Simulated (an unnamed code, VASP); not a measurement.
# Al37Ga12N48 (start site: Al_i (6-fold void)): VASP beside the unnamed code, part 2 of 2

One calculation is typed for both programs; each brings its own data sets. How far apart do they land? Of the first pair: The structure shown is the start of the unnamed-code relaxation below; VASP solves that cell, so the two are compared at the walk's first step.

VASP 6.6.1 and the unnamed code.

So far: Set-up; the unnamed code: relaxation, PBEsol.

## (3) VASP: single point, PBEsol, start cell, pair 1

Level of this step: PBEsol, spin-polarised from a ferromagnetic start; plane waves and PAW (Al, Ga_d, N) (VASP).

The same cell, functional and mesh now go to VASP, with its own data sets.

Lines of VASP's logs that name or quote its potential files are left out.

Input file INCAR:

```
SYSTEM = Al37Ga12N48
PREC = Accurate
ENCUT = 520
EDIFF = 1E-06
NELM = 200
ISMEAR = 0
SIGMA = 0.01
LREAL = Auto
ALGO = Normal
GGA = PS
NBANDS = 328
ISPIN = 2
MAGMOM = 0 0 0 0 0 0 0 0 0 0 0 0 0 0 0 0 0 0 0 0 0 0 0.01 0 0 0 0.01 0 0 0 0 0 0 0 0 0 0.02 0 0.01 0 0 0 0.01 0 0 0 0 0 0 0 0 0.01 0.01 0.02 0 0.02 0 0 0 0 0.03 0 0 0.02 0 0 0 0 0.01 0.01 0 0.01 0 0 0 0 0 0 0 0 0 0.02 0.01 0 0 0.02 0 0 0.01 0 0 0 0 0 0 0 0
LORBIT = 11
LWAVE = .FALSE.
LCHARG = .FALSE.
ISIF = 2
ISYM = 0
NUPDOWN = 1
LASPH = .TRUE.
GGA_COMPAT = .FALSE.
NCORE = 2
```

Input file POSCAR:

```
Al37Ga12N48
1.0
   10.0869203595      0.0000000000      0.0002527838
    0.0000000000      9.3901567821      0.0000000000
   -0.0064481587      0.0000000000     10.8360190400
Al Ga N
37 12 48
Direct
    0.2481896980      0.1624227407      0.0815298735
    0.9976979445      0.1622612950      0.4170724106
[... 2 atom lines left out ...]
    0.9988399982      0.1694022834      0.9210620853
[... 1 atom line left out ...]
    0.2547182042      0.5014064311      0.0848675706
[... 1 atom line left out ...]
    0.9965287560      0.3343231719      0.1632772950
[... 1 atom line left out ...]
    0.0048128022      0.5015670248      0.9156648532
[... 1 atom line left out ...]
    0.2503090554      0.8299660145      0.0872353327
[... 5 atom lines left out ...]
    0.7495043869      0.1625375417      0.0808075857
    0.5054131219      0.1668398128      0.4173143498
    0.4993617266      0.0039824681      0.1629870493
[... 1 atom line left out ...]
    0.5042616477      0.1693952547      0.9156227480
[... 1 atom line left out ...]
    0.7545428541      0.4982037157      0.0822989753
[... 1 atom line left out ...]
    0.4959732763      0.3319318380      0.1645335450
[... 1 atom line left out ...]
    0.4985438460      0.5042735824      0.9194981976
    0.5009902607      0.3298572188      0.6693167787
[... 2 atom lines left out ...]
    0.5004914514      0.6648617424      0.1615052057
[... 1 atom line left out ...]
    0.5047058648      0.8310706819      0.9160542614
[... 1 atom line left out ...]
    0.4107017864      0.2859165254      0.0262417573
    0.2460196707      0.0035362562      0.3327810515
    0.2463218398      0.9984122736      0.8361736631
    0.2521517156      0.3339998546      0.3291286447
    0.2520605058      0.3345665118      0.8370215344
[... 1 atom line left out ...]
    0.2528299814      0.6633616610      0.8352596147
[... 3 atom lines left out ...]
    0.7458217127      0.3302969345      0.8342254139
[... 3 atom lines left out ...]
    0.0651523140      0.1634394436      0.0839313337
    0.3143198648      0.1700491309      0.4169319497
    0.3134313615      0.9969661848      0.1597637253
[... 2 atom lines left out ...]
    0.3116557125      0.1649199301      0.9158198395
[... 2 atom lines left out ...]
    0.0632283582      0.4988961429      0.0794666393
[... 1 atom line left out ...]
    0.3098193990      0.3285047387      0.1641715169
    0.0521377674      0.3324975368      0.8299279271
[... 1 atom line left out ...]
    0.3119585649      0.5033746624      0.9165716769
    0.3141302670      0.3359702157      0.6663896184
[... 3 atom lines left out ...]
    0.3121541886      0.6643444987      0.1590284297
[... 2 atom lines left out ...]
    0.3146438443      0.8313167907      0.9162924526
[... 1 atom line left out ...]
    0.5585052086      0.0010957219      0.3367720936
    0.5638171068      0.1625191182      0.0851799423
[... 2 atom lines left out ...]
    0.5517663013      0.9970527649      0.8346163373
[... 1 atom line left out ...]
    0.8119751373      0.1672168033      0.9155395269
[... 1 atom line left out ...]
    0.5599684801      0.3311972390      0.3342756630
    0.5618743110      0.5000804682      0.0790035496
[... 1 atom line left out ...]
    0.8149368281      0.3297560490      0.1617334734
    0.5553748939      0.3304676452      0.8292792378
[... 1 atom line left out ...]
    0.8105265103      0.4951455133      0.9201632145
[... 2 atom lines left out ...]
    0.5590731843      0.8380687546      0.0829206438
[... 2 atom lines left out ...]
    0.5559499366      0.6626428232      0.8361665323
[... 2 atom lines left out ...]
    0.8152160417      0.6688632731      0.6656610606
```

Input file KPOINTS:

```
Points of the shifted mesh
1
Reciprocal
 0.2500000000  0.2500000000  0.2500000000 1
```

PAW data sets: Al, Ga_d and N (PBE family, release 64).

Launch:

```
$ mpirun -np 8 vasp_std
```

Numbers of over 12 decimals in the logs are rounded to 6 here.

The program printed:

```text
[banner, memory and clock lines left out]
running    8 mpi-ranks, on    1 nodes
[...]
|                                                                             |
|               ----> ADVICE to this user running VASP <----                  |
|                                                                             |
|     You enforced a specific xc type in the INCAR file but a different       |
|     [... a line on the potential file left out ...]
|     I HOPE YOU KNOW WHAT YOU ARE DOING!                                     |
|                                                                             |

 LDA part: xc-table for (Slater+PW92), standard interpolation
 POSCAR, INCAR and KPOINTS ok, starting setup
[...]
entering main loop
       N       E                     dE             d eps       ncg     rms          rms(c)
DAV:   1     0.715560885276E+04    0.71556E+04   -0.18353E+05  1320   0.195E+03
DAV:   2     0.130976698132E+04   -0.58458E+04   -0.54512E+04  1344   0.569E+02
DAV:   3    -0.583166709793E+03   -0.18929E+04   -0.17470E+04  1888   0.243E+02
DAV:   4    -0.799435008132E+03   -0.21627E+03   -0.21309E+03  1888   0.886E+01
[...]
DAV:  17    -0.705613568722E+03   -0.48408E-05   -0.67274E-05  1648   0.312E-02    0.926E-03
DAV:  18    -0.705613569476E+03   -0.75404E-06   -0.19559E-05  1328   0.226E-02    0.593E-03
DAV:  19    -0.705613569569E+03   -0.93227E-07   -0.60870E-06  1088   0.169E-02
   1 F= -.70561357E+03 E0= -.70561357E+03  d E =-.977627E-40  mag=     1.0000
```

OUTCAR, selected parts (step 3):

```text
  FREE ENERGIE OF THE ION-ELECTRON SYSTEM (eV)
  ---------------------------------------------------
  free  energy   TOTEN  =      -705.6135695688 eV

  energy  without entropy=     -705.6135695688  energy(sigma->0) =     -705.61356957

 magnetization (x)
# of ion       s       p       d       tot
------------------------------------------
    1        0.012   0.024   0.000   0.036
    2        0.002   0.000   0.000   0.002
    3        0.000   0.000   0.000   0.000
    4        0.000  -0.000   0.000   0.000
    5        0.000   0.000   0.000   0.001
    6        0.000  -0.000   0.000   0.000
    7        0.004   0.004   0.000   0.008
    8        0.000   0.000   0.000   0.000
    9        0.000   0.000   0.000   0.000
   10        0.002   0.001   0.000   0.002
   11        0.001   0.000   0.000   0.001
   12        0.000   0.000   0.000   0.000
   13        0.004   0.003   0.000   0.006
[...]
--------------------------------------------------
tot          0.237   0.233   0.009   0.479
```

The run ends at a pressure of 6.04 GPa, with forces up to 16 eV/Å.

## (4) Differences

Known differences besides the potentials themselves: VASP starts from the moments at which the unnamed code ended; fixed occupations in the unnamed code, narrow Gaussian smearing in VASP; the cutoff is 420 eV in the unnamed code and 520 eV in VASP (PREC = Accurate, projectors in real space); the unnamed code makes its cores anew for this functional, VASP keeps those of its PBE data sets. Total energies have different zeros and are not compared.

Forces on 8 of the 97 atoms, those with the largest forces and the largest differences (eV/Å; atoms numbered as in POSCAR):

```
atom        unnamed x, y, z           VASP x, y, z
 Al1  -4.141, -4.116, 2.033  -4.136, -4.123, 2.043
Al23  5.489, -6.320, -7.265  5.484, -6.342, -7.254
Al27   8.985, 4.565, 12.084   8.960, 4.540, 12.046
Al37  -8.388, 3.497, -6.581  -8.318, 3.529, -6.545
Ga41  -1.601, 0.581, -2.411  -1.598, 0.583, -2.413
Ga43  -1.280, 1.383, -1.048  -1.267, 1.374, -1.041
 N61  -0.453, 0.298, -0.379  -0.489, 0.314, -0.323
 N83    1.064, 0.880, 1.973    1.073, 0.879, 1.977
```

The forces differ by 11 meV/Å r.m.s., which is 0.7 % of the r.m.s. force of 1.529 eV/Å (both taken over all components). Moments aren't recorded for both runs of this pair, so they may hold unlike magnetic states.

## (5) the unnamed code: relaxation, PBEsol

This run makes the geometry at which the two programs are then compared.

The structure compared here is the end of the unnamed-code relaxation.

This is the run of step 2 again, met here at its other cell.

## (6) VASP: single point, PBEsol, relaxed atoms in a fixed cell, pair 2

The same cell, functional and mesh now go to VASP, with its own data sets.

INCAR is that of step 3.

Input file POSCAR:

```
Al37Ga12N48
1.0
   10.0869203600      0.0000000000      0.0002527800
    0.0000000000      9.3901567800      0.0000000000
   -0.0064481600      0.0000000000     10.8360190400
Al Ga N
37 12 48
Direct
    0.2176685221      0.1402452200      0.0854749787
    0.0012738332      0.1641566546      0.4186383817
[... 2 atom lines left out ...]
    0.9960763070      0.1624847605      0.9101668885
[... 1 atom line left out ...]
    0.2181506986      0.5238978853      0.0873432340
[... 1 atom line left out ...]
    0.0155395985      0.3321268057      0.1647444000
[... 1 atom line left out ...]
    0.9971542885      0.5020326498      0.9103393440
[... 1 atom line left out ...]
    0.2532110289      0.8329854968      0.0844753409
[... 5 atom lines left out ...]
    0.7700793105      0.1601029032      0.0826490322
    0.5034375098      0.1677247298      0.4146467194
    0.5041420787      0.0015477320      0.1656808697
[... 1 atom line left out ...]
    0.5150079938      0.1680322493      0.9211787360
[... 1 atom line left out ...]
    0.7714058638      0.5056695502      0.0821645909
[... 1 atom line left out ...]
    0.5538702779      0.3347162918      0.1624997987
[... 1 atom line left out ...]
    0.5148053804      0.4984046419      0.9209463392
    0.5038297374      0.3328296917      0.6632843777
[... 2 atom lines left out ...]
    0.5036441547      0.6636012899      0.1653167582
[... 1 atom line left out ...]
    0.5010825149      0.8326959271      0.9174925087
[... 1 atom line left out ...]
    0.3647875719      0.3331302343      0.0416515150
    0.2516674566      0.9984861508      0.3356825416
    0.2496036178      0.9996261774      0.8344258257
    0.2461136677      0.3325983326      0.3301561502
    0.2459754049      0.3323202385      0.8258925734
[... 1 atom line left out ...]
    0.2509120377      0.6658195055      0.8340850990
[... 3 atom lines left out ...]
    0.7528077499      0.3327696823      0.8277217543
[... 3 atom lines left out ...]
    0.0363903604      0.1514789008      0.0783380974
    0.3146443814      0.1685335245      0.4174137723
    0.3121523121      0.9987412430      0.1652827959
[... 2 atom lines left out ...]
    0.3141583153      0.1722461880      0.9313874659
[... 2 atom lines left out ...]
    0.0370818001      0.5133243197      0.0787603502
[... 1 atom line left out ...]
    0.2231661175      0.3314034174      0.1511981850
    0.0554663546      0.3321732961      0.8316600373
[... 1 atom line left out ...]
    0.3119770660      0.4942862114      0.9313166543
    0.3140804160      0.3326103646      0.6619235320
[... 3 atom lines left out ...]
    0.3117873011      0.6669613723      0.1653338566
[... 2 atom lines left out ...]
    0.3135136921      0.8325314211      0.9204303605
[... 1 atom line left out ...]
    0.5549551533      0.9986300149      0.3337786865
    0.5859803362      0.1523641627      0.0831758176
[... 2 atom lines left out ...]
    0.5551436135      0.9993711157      0.8326780255
[... 1 atom line left out ...]
    0.8121937637      0.1658965617      0.9134101256
[... 1 atom line left out ...]
    0.5688185184      0.3324609028      0.3359129456
    0.5877074659      0.5150649499      0.0817632373
[... 1 atom line left out ...]
    0.8167785994      0.3327882930      0.1633211005
    0.5609830814      0.3330873302      0.8277700823
[... 1 atom line left out ...]
    0.8134701948      0.4993812753      0.9129594153
[... 2 atom lines left out ...]
    0.5573025333      0.8328363098      0.0837559363
[... 2 atom lines left out ...]
    0.5551570884      0.6663291988      0.8321755862
[... 2 atom lines left out ...]
    0.8125265560      0.6664029066      0.6626013703
```

KPOINTS is that of step 3.

Launch:

```
$ mpirun -np 8 vasp_std
```

The program printed:

```text
[banner, memory and clock lines left out]
running    8 mpi-ranks, on    1 nodes
[...]
[... a notice as in an earlier step ...]

 LDA part: xc-table for (Slater+PW92), standard interpolation
 POSCAR, INCAR and KPOINTS ok, starting setup
[...]
entering main loop
       N       E                     dE             d eps       ncg     rms          rms(c)
DAV:   1     0.717529653862E+04    0.71753E+04   -0.18338E+05  1312   0.195E+03
DAV:   2     0.130524068823E+04   -0.58701E+04   -0.54725E+04  1344   0.572E+02
DAV:   3    -0.588867066868E+03   -0.18941E+04   -0.17444E+04  1864   0.243E+02
DAV:   4    -0.808965606042E+03   -0.22010E+03   -0.21672E+03  1848   0.892E+01
[...]
DAV:  16    -0.716028091286E+03   -0.10576E-05   -0.87708E-05  2216   0.618E-02    0.159E-02
DAV:  17    -0.716028099605E+03   -0.83183E-05   -0.10120E-04  1456   0.346E-02    0.127E-02
DAV:  18    -0.716028099951E+03   -0.34631E-06   -0.90535E-06  1520   0.207E-02
   1 F= -.71602810E+03 E0= -.71602810E+03  d E =-.187006E-11  mag=     1.0000
```

OUTCAR, selected parts (step 6):

```text
  FREE ENERGIE OF THE ION-ELECTRON SYSTEM (eV)
  ---------------------------------------------------
  free  energy   TOTEN  =      -716.0280999509 eV

  energy  without entropy=     -716.0280999509  energy(sigma->0) =     -716.02809995

 magnetization (x)
# of ion       s       p       d       tot
------------------------------------------
    1        0.001   0.004   0.000   0.005
    2        0.000   0.000   0.000   0.001
    3       -0.000   0.000   0.000   0.000
    4        0.000   0.000   0.000   0.001
    5        0.000   0.000   0.000   0.000
    6        0.000   0.000   0.000   0.001
    7        0.000   0.002   0.000   0.003
    8        0.000   0.000   0.000   0.001
    9       -0.000   0.002   0.000   0.002
   10        0.001   0.000   0.000   0.001
   11        0.000   0.000   0.000   0.001
   12        0.000   0.000   0.000   0.001
   13        0.000   0.001   0.000   0.001
[...]
--------------------------------------------------
tot          0.197   0.212   0.007   0.417
```

The run ends at a pressure of 3.74 GPa, with forces up to 0.033 eV/Å.

## (7) Comparison

Compared:

```
                             quantity  unnamed  VASP  difference
total moment, fixed by the input (μB)    1.00  1.00        0.00
```

The largest component of a force difference here is 17 meV/Å.

## (8) Outcome

```
r.m.s. force difference (single point, PBEsol, start cell, pair 1)                                           : 0.71 % of the r.m.s. force
difference in total moment, fixed by the input (single point, PBEsol, relaxed atoms in a fixed cell, pair 2) : 0 μB
```

**Reading.** The r.m.s. force difference is 0.71 % of the r.m.s. force (single point, PBEsol, start cell, pair 1), within the 3 % picked in this series as the mark of a large difference. Such differences can come from data sets, numerical settings and the points named under the comparisons, not from the functional's error against experiment.

[Lines on the potential files, build, host, timing and source positions are cut from VASP's logs without a mark.]

[Logs are printed without paths, hosts, clocks, repeated set-up lines and the standing remarks that a program may print on its own settings, such as how far it seeks lower states.]

[Hosts, paths, dates, database ids (printed as entryN), source tags and the programs' standing remarks are cut or masked in the printed files.]

[VASP runs that did not converge can be left out without a line of their own.]
